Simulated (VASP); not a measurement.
# P8Au8O31 (a cell with a defect) (V_O2) in VASP: a series of runs

Runs on P8Au8O31 (a cell with a defect) (V_O2). Level: PBEsol. Tasks: single point.

Program: VASP 6.6.1. These are calculated values, not measurements. Logs are shortened: lines on timing, memory, paths and dates and some standing lists are left out, and cuts for length are marked.

## Step 1: The cell of the first run

The cell holds a defect, 47 atoms: a = 9.711 Å, b = 9.992 Å, c = 9.731 Å, α = 58.97°, β = 73.33°, γ = 59.17°.

## Step 2: Single point, PBEsol

File INCAR:

```
SYSTEM = P8Au8O31
PREC = Accurate ; ENCUT = 520
EDIFF = 1E-6 ; ISMEAR = -1
SIGMA = 0.01 ; LREAL = Auto
LASPH = .True. ; NELM = 60
ALGO = Normal ; ISIF = 2
LWAVE = .False. ; LCHARG = .False.
GGA = PS ; NBANDS = 186
```

File KPOINTS:

```
Automatic mesh
0
Gamma
  1 1 1
  0 0 0
```

File POSCAR:

```
P8Au8O31
1.0
   -1.0596164100      5.9871243200      7.5718647200
    6.6116057900      0.0000000000      7.4920727700
    7.6712221900      5.9871243200     -0.0797919500
P Au O
8 8 31
Direct
    0.1616784644      0.0882718962      0.4113884929
    0.1633689257      0.0895223433      0.9228928626
    0.6615451013      0.5896471344      0.3957245490
    0.6471494833      0.5901577846      0.8965394315
    0.3336052666      0.4118868611      0.0712749818
    0.3742063017      0.4140288719      0.6057212304
    0.8394932037      0.9100848320      0.0886200334
    0.8407369737      0.9121830054      0.5981209627
   -0.0014617301      0.5006358269      0.2386144888
    0.0066982834      0.5000935880      0.7769066846
    0.4994783593     -0.0012774114      0.2458426961
    0.5033313752     -0.0023563078      0.7610276585
    0.0013587562     -0.0092584206      0.2572243586
   -0.0006774758      0.0108864314      0.7526393673
    0.4928333789      0.5035739955      0.2396489881
    0.4896841040      0.4874355126      0.7223696676
    0.1413030835      0.9392647880      0.0814485828
    0.1425618881      0.9502203233      0.5819553751
    0.6217583014      0.4487771073      0.0641431193
    0.6541642746      0.4360917573      0.5587560271
    0.3272515686      0.0880541295      0.3877053529
    0.3341463661      0.0738975202      0.9108179493
    0.8251016978      0.5924347187      0.3757738545
    0.8083773894      0.5920961800      0.8933357979
    0.3609454664      0.5484903508      0.4252542536
    0.3383460315      0.5456784934      0.8934458422
    0.8609821417      0.0509071919      0.4285576136
    0.8583253180      0.0610197184      0.9286928008
    0.1695958948      0.4054599498      0.1012579504
    0.2122011969      0.4079986673      0.6685197561
    0.6737947578      0.9129665837      0.1039808886
    0.6743098248      0.9163710265      0.6150735710
    0.1629365365      0.0385660820      0.2838369660
    0.1522327608      0.0725519792      0.7770386246
    0.6551070032      0.5575734915      0.2579222573
    0.6498820385      0.5449924923      0.7686853418
    0.0240565019      0.2655270023      0.4020132090
    0.0367571776      0.2604101283      0.9355465442
    0.5259676256      0.7601061766      0.4029186460
    0.5091316084      0.7659380762      0.8941991530
    0.3301351383      0.4658977664      0.1969809927
    0.8430814663      0.9374826614      0.2306982212
    0.8410110588      0.9566140726      0.7287403290
    0.4733730227      0.2343951280      0.0838133989
    0.5003765693      0.2301451235      0.6221612209
    0.9728680287      0.7387313101      0.0808089341
    0.9774767399      0.7344024149      0.6079979543
```

Potentials or basis: VASP PAW PBE potentials, release 64 (P, Au, O).

Run with:

```console
$ cat potpaw_PBE.64/P/POTCAR potpaw_PBE.64/Au/POTCAR potpaw_PBE.64/O/POTCAR > POTCAR
$ mpirun -np 1 vasp_gam > vasp.out
```

OUTCAR:

```text
SYSTEM = P8Au8O31
   PREC = Accurate
   ENCUT = 520
   EDIFF = 1E-6
   ISMEAR = -1
   LREAL = Auto
   LASPH = .True.
   NELM = 60
   ISIF = 2
   GGA = PS

 ion  position               nearest neighbor table
   1  0.162  0.088  0.411-  33 1.55  37 1.55  18 1.55  21 1.56  11 3.10  14 3.12   9 3.16  13 3.17

   2  0.163  0.090  0.923-  34 1.55  38 1.56  22 1.56  17 1.56  13 3.06  12 3.10  10 3.16  14 3.17

   3  0.662  0.590  0.396-  39 1.55  20 1.55  35 1.55  23 1.56  16 3.05   9 3.06  11 3.14  15 3.15

   4  0.647  0.590  0.897-  36 1.52  40 1.56  24 1.57  19 1.57  15 3.10  10 3.14  12 3.16
   5  0.334  0.412  0.071-  44 1.55  26 1.55  41 1.56  29 1.56   9 3.08  16 3.16  11 3.17  15 3.22

   6  0.374  0.414  0.606-  30 1.54  45 1.55  25 1.56  16 2.35  15 3.20  12 3.23
   7  0.839  0.910  0.089-  42 1.55  46 1.56  28 1.56  31 1.56  14 3.07  11 3.09   9 3.15  13 3.15

   8  0.841  0.912  0.598-  43 1.55  47 1.55  27 1.56  32 1.56  12 3.09  13 3.11  10 3.16  14 3.17

   9  0.999  0.501  0.239-  23 1.96  29 1.97  37 1.97  46 1.98   3 3.06   5 3.08   7 3.15   1 3.16

  10  0.007  0.500  0.777-  24 1.96  30 1.96  47 1.97  38 1.98   4 3.14   2 3.16   8 3.16
  11  0.499  0.999  0.246-  44 1.97  31 1.97  21 1.98  39 1.98   7 3.09   1 3.10   3 3.14   5 3.17

  12  0.503  0.998  0.761-  40 1.96  32 1.97  22 1.97  45 1.99   8 3.09   2 3.10   4 3.16   6 3.23

  13  0.001  0.991  0.257-  33 1.97  27 1.97  17 1.97  42 1.98   2 3.06   8 3.11   7 3.15   1 3.17

  14  0.999  0.011  0.753-  28 1.97  43 1.98  18 1.98  34 1.98   7 3.07   1 3.12   8 3.17   2 3.17

  15  0.493  0.504  0.240-  19 1.95  35 1.98  41 1.99  25 2.01   4 3.10   3 3.15   6 3.20   5 3.22

  16  0.490  0.487  0.722-  20 1.97  26 2.00  36 2.13   6 2.35   3 3.05   5 3.16
  17  0.141  0.939  0.081-   2 1.56  13 1.97
  18  0.143  0.950  0.582-   1 1.55  14 1.98
  19  0.622  0.449  0.064-   4 1.57  15 1.95
  20  0.654  0.436  0.559-   3 1.55  16 1.97
  21  0.327  0.088  0.388-   1 1.56  11 1.98
  22  0.334  0.074  0.911-   2 1.56  12 1.97
[... 23 lines left out ...]
  46  0.973  0.739  0.081-   7 1.56   9 1.98
  47  0.977  0.734  0.608-   8 1.55  10 1.97

  LATTYP: Found a base centered monoclinic cell.
 ALAT       =    15.2912945513
 B/A-ratio  =     0.7830761876
 C/A-ratio  =     0.6534581632
 COS(beta)  =    -0.6508527306

  Lattice vectors:

 A1 = (   1.0596164100,  -5.9871243200,  -7.5718647200)
 A2 = (   1.0596164000,   5.9871243200,  -7.5718647200)
 A3 = (   6.6116057900,   0.0000000000,   7.4920727700)

Analysis of symmetry for initial positions (statically):
=====================================================================
 Subroutine PRICEL returns:
 Original cell was already a primitive cell.

 Routine SETGRP: Setting up the symmetry group for a
 base centered monoclinic supercell.

 Subroutine GETGRP returns: Found  1 space group operations
 (whereof  1 operations were pure point group operations)
 out of a pool of  4 trial point group operations.

The static configuration has the point symmetry C_1 .

Analysis of symmetry for dynamics (positions and initial velocities):
=====================================================================
 Subroutine PRICEL returns:
 Original cell was already a primitive cell.

 Routine SETGRP: Setting up the symmetry group for a
 base centered monoclinic supercell.

 Subroutine GETGRP returns: Found  1 space group operations
 (whereof  1 operations were pure point group operations)
 out of a pool of  4 trial point group operations.

The dynamic configuration has the point symmetry C_1 .

 Subroutine INISYM returns: Found  1 space group operations
 (whereof  1 operations are pure point group operations),
 and found     1 'primitive' translations

----------------------------------------------------------------------------------------

                                     Primitive cell

  volume of cell :     694.5173

  direct lattice vectors                    reciprocal lattice vectors
    -1.059616410  5.987124320  7.571864720    -0.064585823  0.083512547  0.056995710
     6.611605790  0.000000000  7.492072770     0.065961525 -0.083512547  0.075264672
     7.671222190  5.987124320 -0.079791950     0.064585823  0.083512547 -0.056995710

  length of vectors
     9.710900056  9.992221250  9.731375764     0.119975768  0.130345844  0.119975768

  position of ions in fractional coordinates (direct lattice)
     0.161678464  0.088271896  0.411388493
     0.163368926  0.089522343  0.922892863
     0.661545101  0.589647134  0.395724549
     0.647149483  0.590157785  0.896539432
     0.333605267  0.411886861  0.071274982
     0.374206302  0.414028872  0.605721230
[... 39 lines left out ...]
     0.972868029  0.738731310  0.080808934
     0.977476740  0.734402415  0.607997954

  ion indices of the primitive-cell ions
   primitive index   ion index
                 1           1
                 2           2
                 3           3
                 4           4
                 5           5
                 6           6
[... 39 lines left out ...]
                46          46
                47          47

----------------------------------------------------------------------------------------

 KPOINTS: Automatic mesh

Automatic generation of k-mesh.
 Grid dimensions read from file:
 generate k-points for:    1    1    1

 Generating k-lattice:

  Cartesian coordinates                     Fractional coordinates (reciprocal lattice)
    -0.064585823  0.083512547  0.056995710     1.000000000 -0.000000000 -0.000000000
     0.065961525 -0.083512547  0.075264672     0.000000000  1.000000000  0.000000000
     0.064585823  0.083512547 -0.056995710     0.000000000  0.000000000  1.000000000

  Length of vectors
     0.119975768  0.130345844  0.119975768

  Shift w.r.t. Gamma in fractional coordinates (k-lattice)
     0.000000000  0.000000000  0.000000000

 Subroutine IBZKPT returns following result:
 ===========================================

 Found      1 irreducible k-points:

 Following reciprocal coordinates:
            Coordinates               Weight
  0.000000  0.000000  0.000000      1.000000
   k-points           NKPTS =      1   k-points in BZ     NKDIM =      1   number of bands    NBANDS=    186
   number of dos      NEDOS =    301   number of ions     NIONS =     47
   total plane-waves  NPLWV = 414720
   dimension x,y,z NGX =    72 NGY =   80 NGZ =   72
   dimension x,y,z NGXF=   144 NGYF=  160 NGZF=  144
   ions per type =               8   8  31
   NGX,Y,Z   is equivalent  to a cutoff of  12.33, 13.31, 12.30 a.u.
   NGXF,Y,Z  is equivalent  to a cutoff of  24.65, 26.62, 24.60 a.u.
 SYSTEM =  P8Au8O31
   PREC   = accura    normal or accurate (medium, high low for compatibility)
   ISTART =      0    job   : 0-new  1-cont  2-samecut
   ICHARG =      2    charge: 1-file 2-atom 10-const
   ISPIN  =      1    spin polarized calculation?
   LNONCOLLINEAR =      F non collinear calculations
   LSORBIT =      F    spin-orbit coupling
   LASPH  =      T    aspherical Exc in radial PAW
   ENCUT  =  520.0 eV  38.22 Ry    6.18 a.u.  18.06 18.58 18.09*2*pi/ulx,y,z
   NELM   =     60;   NELMIN=  2; NELMDL= -5     # of ELM steps
   EDIFF  = 0.1E-05   stopping-criterion for ELM
   LREAL  =      T    real-space projection
   EDIFFG = 0.1E-04   stopping-criterion for IOM
   NSW    =      0    number of steps for IOM
   IBRION =     -1    ionic relax: 0-MD 1-quasi-New 2-CG
   NFREE  =      0    steps in history (QN), initial steepest desc. (CG)
   ISIF   =      2    stress and relaxation
   ISYM   =      2    0-nonsym 1-usesym 2-fastsym
   POTIM  = 0.5000    time-step for ionic-motion
   TEBEG  =    0.0;   TEEND  =   0.0 temperature during run
   PSTRESS=    0.0 pullay stress
   NELECT =     314.0000    total number of electrons
   NUPDOWN=      -1.0000    fix difference up-down
   EMIN   =  10.00;   EMAX   =-10.00  energy-range for DOS
   EFERMI =   0.00;   METHOD = LEGACY
   ISMEAR =    -1;   SIGMA  =   0.01  broadening in eV -4-tet -1-fermi 0-gaus
   EFERMI_NEDOS =   21; number of points for ismear=-14 and -15
   IALGO  =     38    algorithm
   IMIX   =      4    mixing-type and parameters
     AMIX     =   0.40;   BMIX     =  1.00
     AMIX_MAG =   1.60;   BMIX_MAG =  1.00
  volume/ion in A,a.u.               =      14.78        99.72
  Fermi-wavevector in a.u.,A,eV,Ry     =   1.256484  2.374411 21.480232  1.578753
  Thomas-Fermi vector in A             =   2.390190
   LORBIT       =      0    0 simple, 1 ext, 2 COOP (PROOUT), +10 PAW based schemes
   GGA     = PS    functional components
   LHFCALC =     F    Hartree Fock is set to
   AEXX    =    0.0000 exact exchange contribution
   IVDW    =     0    specifies the selected vdW correction
   LEPSILON=     F    determine dielectric tensor
   LRPA    =     F    only Hartree local field effects (RPA)
 non-spin polarized calculation
  energy-cutoff  :      520.00
  volume of cell :      694.52
 maximum number of plane-waves:      9331
   NGX = 37   NGY = 37   NGZ = 37

 number of electron     314.0000002 magnetization

 Free energy of the ion-electron system (eV)
  ---------------------------------------------------
  ext. energy  EPLUGINS =         0.00000000
  ---------------------------------------------------
  free energy    TOTEN  =      -301.48709386 eV

  energy without entropy =     -301.48709386  energy(sigma->0) =     -301.48709386

 E-fermi :   1.5428     XC(G=0):  -9.3105

 val. band max:        1.2630378072   @ k =   0.0000   0.0000   0.0000
 cond. band min:       3.0385440568   @ k =   0.0000   0.0000   0.0000
 fundamental gap:      1.7755062495
 Fermi energy:         1.5428024708

 k-point     1 :       0.0000    0.0000    0.0000
  band No.  band energies     occupation
      1     -19.9464      2.00000
      2     -19.7919      2.00000
      3     -19.6900      2.00000
      4     -19.6538      2.00000
      5     -19.6061      2.00000
      6     -19.5585      2.00000
[... 161 lines left out ...]
    168       7.4099      0.00000
    169       7.6682      0.00000
 [bands above 169 left out]

------------------------ aborting loop because EDIFF is reached ----------------------------------------

  FORCE on cell =-STRESS in cart. coord.  units (eV):
  Direction    XX          YY          ZZ          XY          YZ          ZX
  --------------------------------------------------------------------------------------
  -------------------------------------------------------------------------------------
  Total        1.2924206     -1.6791522      0.2199501     -2.5751655     -2.4536327     -3.0645651
  in kB        2.9814766     -3.8736251      0.5074015     -5.9406323     -5.6602690     -7.0696248
  external PRESSURE =      -0.1282490 kB  Pullay stress =       0.0000000 kB

 VOLUME and BASIS-vectors are now :
 -----------------------------------------------------------------------------
  energy-cutoff  :      520.00
  volume of cell :      694.52
      direct lattice vectors                 reciprocal lattice vectors
    -1.059616410  5.987124320  7.571864720    -0.064585823  0.083512547  0.056995710
     6.611605790  0.000000000  7.492072770     0.065961525 -0.083512547  0.075264672
     7.671222190  5.987124320 -0.079791950     0.064585823  0.083512547 -0.056995710

 POSITION                                       TOTAL-FORCE (eV/Angst)
 -----------------------------------------------------------------------------------
      3.56815      3.43102      1.85272        -0.004364      0.170297      0.033773
      7.49849      6.50358      1.83408        -0.030269      0.334697      0.047044
      6.23322      6.33000      9.39523        -0.001457      0.239010      0.084868
     10.09371      9.24226      9.25010         0.050109      0.152461      0.057970
      2.91651      2.42407      5.60621        -0.047697     -0.339447     -0.058728
      6.98750      5.86695      5.88704         0.121089      0.015419     -0.011898
[... 39 lines left out ...]
      4.47324      6.30849     12.89461        -0.019550     -0.001682      0.063319
      8.48392      9.49243     12.85500        -0.021175      0.026487      0.079929
 -----------------------------------------------------------------------------------
    total drift:                               -0.004798      0.005546      0.007436

  FREE ENERGIE OF THE ION-ELECTRON SYSTEM (eV)
  ---------------------------------------------------
  free  energy   TOTEN  =      -301.4870938640 eV

  energy  without entropy=     -301.4870938640  energy(sigma->0) =     -301.48709386
```

Run time: 3.2 min. Hardware: 1 thread of Intel Xeon Platinum 8375C at 2.90GHz (Ice Lake), shared host; peak memory 0.8 GiB.

What came out:

```
Free energy            : -301.4871 eV
Pressure               : 0.0 GPa
Largest force          : 0.348 eV/Å
Band gap on the k mesh : 1.78 eV
```

Forces in eV/Å, atoms in the order of the input:
```
P   -0.004  0.170  0.034
P   -0.030  0.335  0.047
P   -0.001  0.239  0.085
P    0.050  0.152  0.058
P   -0.048 -0.339 -0.059
P    0.121  0.015 -0.012
P   -0.005 -0.181 -0.032
P    0.011 -0.301 -0.022
Au  -0.021  0.010 -0.005
Au  -0.023  0.025  0.015
Au   0.010 -0.017  0.007
Au  -0.002 -0.007  0.022
Au  -0.009 -0.004 -0.008
Au   0.005  0.004  0.012
Au   0.061  0.019 -0.016
Au  -0.065 -0.064 -0.101
O   -0.102 -0.042  0.063
O   -0.086 -0.018  0.058
O   -0.111 -0.041  0.050
O   -0.082 -0.036  0.060
O    0.111 -0.020 -0.103
O    0.120 -0.070 -0.133
O    0.142 -0.057 -0.124
O    0.091 -0.046 -0.107
O    0.031 -0.030 -0.046
O    0.092  0.087 -0.039
O    0.113  0.059 -0.068
O    0.091  0.010 -0.068
O   -0.105  0.045  0.088
O   -0.082  0.011  0.117
O   -0.107  0.025  0.096
O   -0.121  0.057  0.113
O   -0.023  0.004  0.053
O   -0.028 -0.047  0.060
O   -0.030 -0.027  0.058
O   -0.013  0.001  0.022
O    0.013  0.010 -0.055
O    0.037 -0.046 -0.079
O    0.021 -0.006 -0.075
O   -0.007  0.030 -0.082
O    0.041  0.038 -0.030
O    0.025  0.005 -0.049
O    0.015  0.031 -0.059
O   -0.038  0.031  0.067
O   -0.018 -0.040  0.044
O   -0.020 -0.002  0.063
O   -0.021  0.026  0.080
```

Levels at points of the mesh, in eV from the valence-band top:
```tsv
k point	band 155	band 156	band 157	band 158	band 159	band 160
(0.00, 0.00, 0.00)	-0.16	-0.10	0.00	1.78	1.83	1.99
```

Caveat: the k points lie up to 0.82 Å⁻¹ apart; the PAW data sets were made with another functional, which shifts forces and pressure a little; spin-orbit coupling is left out, which moves the levels of the heavy elements.

(Continued in part 2 of 2.)
